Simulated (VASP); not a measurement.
# TiSb2 (I4/mcm) in VASP: single point with r2SCAN

Aim: the single point of TiSb2 with r2SCAN.

Everything below comes from runs of VASP 6.6.1. Logs are shortened: lines on timing, memory, paths and dates and some standing lists are left out, and cuts for length are marked.

## 1. The cell of the first run

Symmetry: I4/mcm, No. 140, tetragonal system. The conventional cell has a = 6.873 Å, b = 6.873 Å, c = 6.058 Å, α = 90.00°, β = 90.00°, γ = 90.00°. Within 4.0 Å of Ti (site symmetry 422) lie 8 Sb at 3.02 Å and 2 Ti at 3.03 Å. Within 3.9 Å of Sb (site symmetry m2m) lie 11 Sb at 2.94 to 3.70 Å and 4 Ti at 3.02 Å.

## 2. Single point, r2SCAN (23.85 Å³/atom)

File POSCAR:

```
TiSb2
1.0
   -3.4365950311      3.4365950311      3.0289050630
    3.4365950311     -3.4365950311      3.0289050630
    3.4365950311      3.4365950311     -3.0289050630
Ti Sb
2 4
Direct
    0.2500000000      0.2500000000      0.0000000000
    0.7500000000      0.7500000000      0.0000000000
    0.6511486379      0.1511486379      0.8022972757
    0.1511486379      0.3488513621      0.5000000000
    0.3488513621      0.8488513621      0.1977027243
    0.8488513621      0.6511486379      0.5000000000
```

File INCAR.step1:

```
SYSTEM = TiSb2
  ALGO = Normal
  EDIFF = 1E-4
  ENCUT = 520
  GGA = PE
  ISMEAR = 0
  LASPH = .TRUE.
  LCHARG = .FALSE.
  LREAL = .FALSE.
  LWAVE = .TRUE.
  NBANDS = 31
  NELM = 80
  PREC = Accurate
  SIGMA = 0.1
```

File INCAR.step2:

```
SYSTEM = TiSb2
  ALGO = Normal
  EDIFF = 1E-7
  ENCUT = 520
  ISIF = 2
  ISMEAR = 0
  ISTART = 1
  LASPH = .TRUE.
  LCHARG = .TRUE.
  LELF = .TRUE.
  LMIXTAU = .TRUE.
  LREAL = .FALSE.
  LVHAR = .TRUE.
  LWAVE = .FALSE.
  METAGGA = R2SCAN
  NBANDS = 31
  NELM = 80
  PREC = Accurate
  SIGMA = 0.1
```

File KPOINTS:

```
k-points
0
G
  8 8 8
  0 0 0
```

Potentials or basis: VASP PAW PBE potentials, release 64 (Ti_sv, Sb).

Launch:

```sh
> cat potpaw_PBE.64/Ti_sv/POTCAR potpaw_PBE.64/Sb/POTCAR > POTCAR
> cp INCAR.step1 INCAR
> mpirun -np 1 vasp_std > vasp.out
> cp INCAR.step2 INCAR
> mpirun -np 1 vasp_std > vasp.out
```

OUTCAR:

```text
SYSTEM = TiSb2
   EDIFF = 1E-7
   ENCUT = 520
   ISIF = 2
   ISMEAR = 0
   ISTART = 1
   LASPH = .TRUE.
   LREAL = .FALSE.
   METAGGA = R2SCAN
   NELM = 80
   PREC = Accurate

 ion  position               nearest neighbor table
   1  0.250  0.250  0.000-   4 3.02   4 3.02   6 3.02   6 3.02   5 3.02   3 3.02   5 3.02   3 3.02

   2  0.750  0.750  0.000-   6 3.02   6 3.02   4 3.02   4 3.02   3 3.02   5 3.02   3 3.02   5 3.02

   3  0.651  0.151  0.802-   5 2.94   2 3.02   1 3.02   2 3.02   1 3.02   5 3.59   5 3.59   6 3.67
                             4 3.67   4 3.67   6 3.67   6 3.70   4 3.70   4 3.70   6 3.70
   4  0.151  0.349  0.500-   6 2.94   1 3.02   1 3.02   2 3.02   2 3.02   6 3.59   6 3.59   5 3.67
                             3 3.67   3 3.67   5 3.67   3 3.70   5 3.70   3 3.70   5 3.70
   5  0.349  0.849  0.198-   3 2.94   1 3.02   2 3.02   1 3.02   2 3.02   3 3.59   3 3.59   6 3.67
                             4 3.67   6 3.67   4 3.67   6 3.70   4 3.70   6 3.70   4 3.70
   6  0.849  0.651  0.500-   4 2.94   2 3.02   2 3.02   1 3.02   1 3.02   4 3.59   4 3.59   5 3.67
                             3 3.67   3 3.67   5 3.67   3 3.70   5 3.70   5 3.70   3 3.70

  LATTYP: Found a body centered tetragonal cell.
 ALAT       =     6.8731900622
 C/A-ratio  =     0.8813680505

  Lattice vectors:

 A1 = (  -3.4365950311,   3.4365950311,   3.0289050630)
 A2 = (   3.4365950311,  -3.4365950311,   3.0289050630)
 A3 = (   3.4365950311,   3.4365950311,  -3.0289050630)

Analysis of symmetry for initial positions (statically):
=====================================================================
 Subroutine PRICEL returns:
 Original cell was already a primitive cell.

 Routine SETGRP: Setting up the symmetry group for a
 body centered tetragonal supercell.

 Subroutine GETGRP returns: Found 16 space group operations
 (whereof  8 operations were pure point group operations)
 out of a pool of 16 trial point group operations.

The static configuration has the point symmetry C_4h.
 The point group associated with its full space group is D_4h.

Analysis of symmetry for dynamics (positions and initial velocities):
=====================================================================
 Subroutine PRICEL returns:
 Original cell was already a primitive cell.

 Routine SETGRP: Setting up the symmetry group for a
 body centered tetragonal supercell.

 Subroutine GETGRP returns: Found 16 space group operations
 (whereof  8 operations were pure point group operations)
 out of a pool of 16 trial point group operations.

The dynamic configuration has the point symmetry C_4h.
 The point group associated with its full space group is D_4h.

 Subroutine INISYM returns: Found 16 space group operations
 (whereof  8 operations are pure point group operations),
 and found     1 'primitive' translations

----------------------------------------------------------------------------------------

                                     Primitive cell

  volume of cell :     143.0877

  direct lattice vectors                    reciprocal lattice vectors
    -3.436595031  3.436595031  3.028905063     0.000000000  0.145492848  0.165076154
     3.436595031 -3.436595031  3.028905063     0.145492848  0.000000000  0.165076154
     3.436595031  3.436595031 -3.028905063     0.145492848  0.145492848  0.000000000

  length of vectors
     5.726660169  5.726660169  5.726660169     0.220041600  0.220041600  0.205757959

  position of ions in fractional coordinates (direct lattice)
     0.250000000  0.250000000  0.000000000
     0.750000000  0.750000000  0.000000000
     0.651148638  0.151148638  0.802297276
     0.151148638  0.348851362  0.500000000
     0.348851362  0.848851362  0.197702724
     0.848851362  0.651148638  0.500000000

  ion indices of the primitive-cell ions
   primitive index   ion index
                 1           1
                 2           2
                 3           3
                 4           4
                 5           5
                 6           6

----------------------------------------------------------------------------------------

 KPOINTS: k-points

Automatic generation of k-mesh.
 Grid dimensions read from file:
 generate k-points for:    8    8    8

 Generating k-lattice:

  Cartesian coordinates                     Fractional coordinates (reciprocal lattice)
     0.000000000  0.018186606  0.020634519     0.125000000 -0.000000000  0.000000000
     0.018186606  0.000000000  0.020634519    -0.000000000  0.125000000  0.000000000
     0.018186606  0.018186606  0.000000000     0.000000000  0.000000000  0.125000000

  Length of vectors
     0.027505200  0.027505200  0.025719745

  Shift w.r.t. Gamma in fractional coordinates (k-lattice)
     0.000000000  0.000000000  0.000000000

 Subroutine IBZKPT returns following result:
 ===========================================

 Found     59 irreducible k-points:

 Following reciprocal coordinates:
            Coordinates               Weight
  0.000000  0.000000  0.000000      1.000000
  0.125000 -0.000000  0.000000      8.000000
  0.250000 -0.000000  0.000000      8.000000
  0.375000  0.000000  0.000000      8.000000
  0.500000 -0.000000  0.000000      4.000000
  0.125000  0.125000  0.000000      8.000000
[... 16 lines left out ...]
  0.250000  0.125000  0.125000     16.000000
  0.375000  0.125000  0.125000      8.000000
 [... further k-points ...]
   k-points           NKPTS =     59   k-points in BZ     NKDIM =     59   number of bands    NBANDS=     31
   number of dos      NEDOS =    301   number of ions     NIONS =      6
   total plane-waves  NPLWV = 110592
   dimension x,y,z NGX =    48 NGY =   48 NGZ =   48
   dimension x,y,z NGXF=    96 NGYF=   96 NGZF=   96
   ions per type =               2   4
   NGX,Y,Z   is equivalent  to a cutoff of  13.93, 13.93, 13.93 a.u.
   NGXF,Y,Z  is equivalent  to a cutoff of  27.87, 27.87, 27.87 a.u.
 SYSTEM =  TiSb2
   PREC   = accura    normal or accurate (medium, high low for compatibility)
   ISTART =      1    job   : 0-new  1-cont  2-samecut
   ICHARG =      0    charge: 1-file 2-atom 10-const
   ISPIN  =      1    spin polarized calculation?
   LNONCOLLINEAR =      F non collinear calculations
   LSORBIT =      F    spin-orbit coupling
   LASPH  =      T    aspherical Exc in radial PAW
   ENCUT  =  520.0 eV  38.22 Ry    6.18 a.u.  10.65 10.65 10.65*2*pi/ulx,y,z
   NELM   =     80;   NELMIN=  2; NELMDL=  0     # of ELM steps
   EDIFF  = 0.1E-06   stopping-criterion for ELM
   LREAL  =      F    real-space projection
   EDIFFG = 0.1E-05   stopping-criterion for IOM
   NSW    =      0    number of steps for IOM
   IBRION =     -1    ionic relax: 0-MD 1-quasi-New 2-CG
   NFREE  =      0    steps in history (QN), initial steepest desc. (CG)
   ISIF   =      2    stress and relaxation
   ISYM   =      2    0-nonsym 1-usesym 2-fastsym
   POTIM  = 0.5000    time-step for ionic-motion
   TEBEG  =    0.0;   TEEND  =   0.0 temperature during run
   PSTRESS=    0.0 pullay stress
   NELECT =      44.0000    total number of electrons
   NUPDOWN=      -1.0000    fix difference up-down
   EMIN   =  10.00;   EMAX   =-10.00  energy-range for DOS
   EFERMI =   0.00;   METHOD = LEGACY
   ISMEAR =     0;   SIGMA  =   0.10  broadening in eV -4-tet -1-fermi 0-gaus
   EFERMI_NEDOS =   21; number of points for ismear=-14 and -15
   IALGO  =     38    algorithm
   IMIX   =      4    mixing-type and parameters
     AMIX     =   0.40;   BMIX     =  1.00
     AMIX_MAG =   1.60;   BMIX_MAG =  1.00
  volume/ion in A,a.u.               =      23.85       160.93
  Fermi-wavevector in a.u.,A,eV,Ry     =   1.104990  2.088128 16.612747  1.221002
  Thomas-Fermi vector in A             =   2.241471
   LORBIT       =      0    0 simple, 1 ext, 2 COOP (PROOUT), +10 PAW based schemes
   METAGGA = R2SCAN    functional components
   LHFCALC =     F    Hartree Fock is set to
   AEXX    =    0.0000 exact exchange contribution
   IVDW    =     0    specifies the selected vdW correction
   LEPSILON=     F    determine dielectric tensor
   LRPA    =     F    only Hartree local field effects (RPA)
 non-spin polarized calculation
 Gauss-broadening in eV      SIGMA  =   0.10
  energy-cutoff  :      520.00
  volume of cell :      143.09
 maximum number of plane-waves:      3868
 NGX is ok and might be reduce to    48
   NGX = 21   NGY = 21   NGZ = 21

 number of electron      43.9999997 magnetization

 Free energy of the ion-electron system (eV)
  ---------------------------------------------------
  ext. energy  EPLUGINS =         0.00000000
  ---------------------------------------------------
  free energy    TOTEN  =      -130.92032293 eV

  energy without entropy =     -130.91357049  energy(sigma->0) =     -130.91694671

 E-fermi :   8.3599     XC(G=0): -11.0979

 val. band max:        8.2969263916   @ k =  -0.3750  -0.3750   0.2500
 cond. band min:       8.3698100640   @ k =   0.3750   0.2500   0.1250
 fundamental gap:      0.0728836724
 Fermi energy:         8.3599445239

 k-point     1 :       0.0000    0.0000    0.0000
  band No.  band energies     occupation
      1     -51.3491      2.00000
      2     -51.3227      2.00000
      3     -26.6144      2.00000
      4     -26.6008      2.00000
      5     -26.6008      2.00000
      6     -26.5736      2.00000
[... 23 lines left out ...]
     30      10.5888      0.00000
     31      11.6486      0.00000

 k-point     2 :       0.1250   -0.0000    0.0000
  band No.  band energies     occupation
      1     -51.3481      2.00000
      2     -51.3237      2.00000
      3     -26.6049      2.00000
      4     -26.5998      2.00000
      5     -26.5998      2.00000
      6     -26.5746      2.00000
[... 23 lines left out ...]
     30      10.5750      0.00000
     31      11.1410      0.00000

 k-point     3 :       0.2500   -0.0000    0.0000
  band No.  band energies     occupation
      1     -51.3453      2.00000
      2     -51.3266      2.00000
      3     -26.5969      2.00000
      4     -26.5969      2.00000
      5     -26.5778      2.00000
      6     -26.5776      2.00000
[... 23 lines left out ...]
     30      10.4653      0.00000
     31      10.6671      0.00000

 k-point     4 :       0.3750    0.0000    0.0000
  band No.  band energies     occupation
      1     -51.3410      2.00000
      2     -51.3309      2.00000
      3     -26.5926      2.00000
      4     -26.5926      2.00000
      5     -26.5821      2.00000
      6     -26.5821      2.00000
[... 23 lines left out ...]
     30      10.5080      0.00000
     31      11.0660      0.00000

 k-point     5 :       0.5000   -0.0000    0.0000
  band No.  band energies     occupation
      1     -51.3359      2.00000
      2     -51.3359      2.00000
      3     -26.5874      2.00000
      4     -26.5874      2.00000
      5     -26.5874      2.00000
      6     -26.5874      2.00000
[... 23 lines left out ...]
     30      10.4337      0.00000
     31      11.3601      0.00000
[... 542 lines left out ...]
     30      11.2540      0.00000
     31      11.3472      0.00000

 k-point    22 :       0.1250    0.1250    0.1250
  band No.  band energies     occupation
      1     -51.3453      2.00000
      2     -51.3266      2.00000
      3     -26.5978      2.00000
      4     -26.5966      2.00000
      5     -26.5780      2.00000
      6     -26.5779      2.00000
[... 23 lines left out ...]
     30      10.6063      0.00000
     31      10.7458      0.00000

 k-point    23 :       0.2500    0.1250    0.1250
  band No.  band energies     occupation
      1     -51.3410      2.00000
      2     -51.3309      2.00000
      3     -26.5935      2.00000
      4     -26.5919      2.00000
      5     -26.5828      2.00000
      6     -26.5812      2.00000
[... 23 lines left out ...]
     30      10.5574      0.00000
     31      10.8697      0.00000

 k-point    24 :       0.3750    0.1250    0.1250
  band No.  band energies     occupation
      1     -51.3359      2.00000
      2     -51.3359      2.00000
      3     -26.5882      2.00000
      4     -26.5882      2.00000
      5     -26.5866      2.00000
      6     -26.5865      2.00000
[... 23 lines left out ...]
     30      10.4254      0.00000
     31      11.0591      0.00000

 [... further k-points ...]
[... 5 lines left out ...]
  --------------------------------------------------------------------------------------
  -------------------------------------------------------------------------------------
  Total       -6.2513425     -6.2513425     -6.3445605      0.0000000      0.0000000      0.0000000
  in kB      -69.9973355    -69.9973355    -71.0411135      0.0000000      0.0000000      0.0000000
  external PRESSURE =     -70.3452615 kB  Pullay stress =       0.0000000 kB

 VOLUME and BASIS-vectors are now :
 -----------------------------------------------------------------------------
  energy-cutoff  :      520.00
  volume of cell :      143.09
      direct lattice vectors                 reciprocal lattice vectors
    -3.436595031  3.436595031  3.028905063     0.000000000  0.145492848  0.165076154
     3.436595031 -3.436595031  3.028905063     0.145492848  0.000000000  0.165076154
     3.436595031  3.436595031 -3.028905063     0.145492848  0.145492848  0.000000000

 POSITION                                       TOTAL-FORCE (eV/Angst)
 -----------------------------------------------------------------------------------
      0.00000      0.00000      1.51445         0.000000     -0.000000      0.000000
      0.00000      0.00000      4.54336         0.000000      0.000000      0.000000
      1.03887      4.47547      0.00000        -0.001754     -0.001754      0.000000
      2.39772      1.03887      0.00000         0.001754     -0.001754      0.000000
      2.39772     -1.03887      3.02891         0.001754      0.001754     -0.000000
      1.03887      2.39772      3.02891        -0.001754      0.001754      0.000000
 -----------------------------------------------------------------------------------
    total drift:                               -0.000000     -0.000000      0.000000

  FREE ENERGIE OF THE ION-ELECTRON SYSTEM (eV)
  ---------------------------------------------------
  free  energy   TOTEN  =      -130.9203229251 eV

  energy  without entropy=     -130.9135704897  energy(sigma->0) =     -130.91694671
```

Run time: 23 min. Hardware: 1 thread of Intel Xeon Platinum 8259CL at 2.50GHz (Skylake/Cascade Lake), shared host; peak memory 0.51 GiB.

Results:

* Free energy: -130.9203 eV
* Pressure: -7.0 GPa
* Band gap on the k mesh: zero (bands 22 and 23 overlap by 0.50 eV)

Forces in eV/Å, atoms in the order of the input:
```
Ti   0.000  0.000  0.000
Ti   0.000  0.000  0.000
Sb  -0.002 -0.002  0.000
Sb   0.002 -0.002  0.000
Sb   0.002  0.002  0.000
Sb  -0.002  0.002  0.000
```

Stress tensor (GPa, compression positive):
```
-7.00  0.00  0.00
 0.00 -7.00  0.00
 0.00  0.00 -7.10
```

Levels at points of the mesh, in eV from the Fermi level:
```
           k point  band 20  band 21  band 22  band 23  band 24  band 25
(0.00, 0.00, 0.00)    -2.67    -1.49    -0.84     0.43     0.84     1.38
(0.50, 0.00, 0.00)    -1.19    -0.64    -0.64     0.52     0.52     0.89
(0.50, 0.50, 0.00)    -1.98    -0.64    -0.57     0.30     0.73     0.89
(0.50, 0.50, 0.50)    -0.48    -0.34     0.51     0.51     0.61     0.76
```

Caveat: the cell stands under tension; the PAW data sets were made with another functional, which shifts forces and pressure a little; spin-orbit coupling is left out, which moves the levels of the heavy elements.

The gap in the log of VASP goes by the Fermi energy; the results here count the filled bands.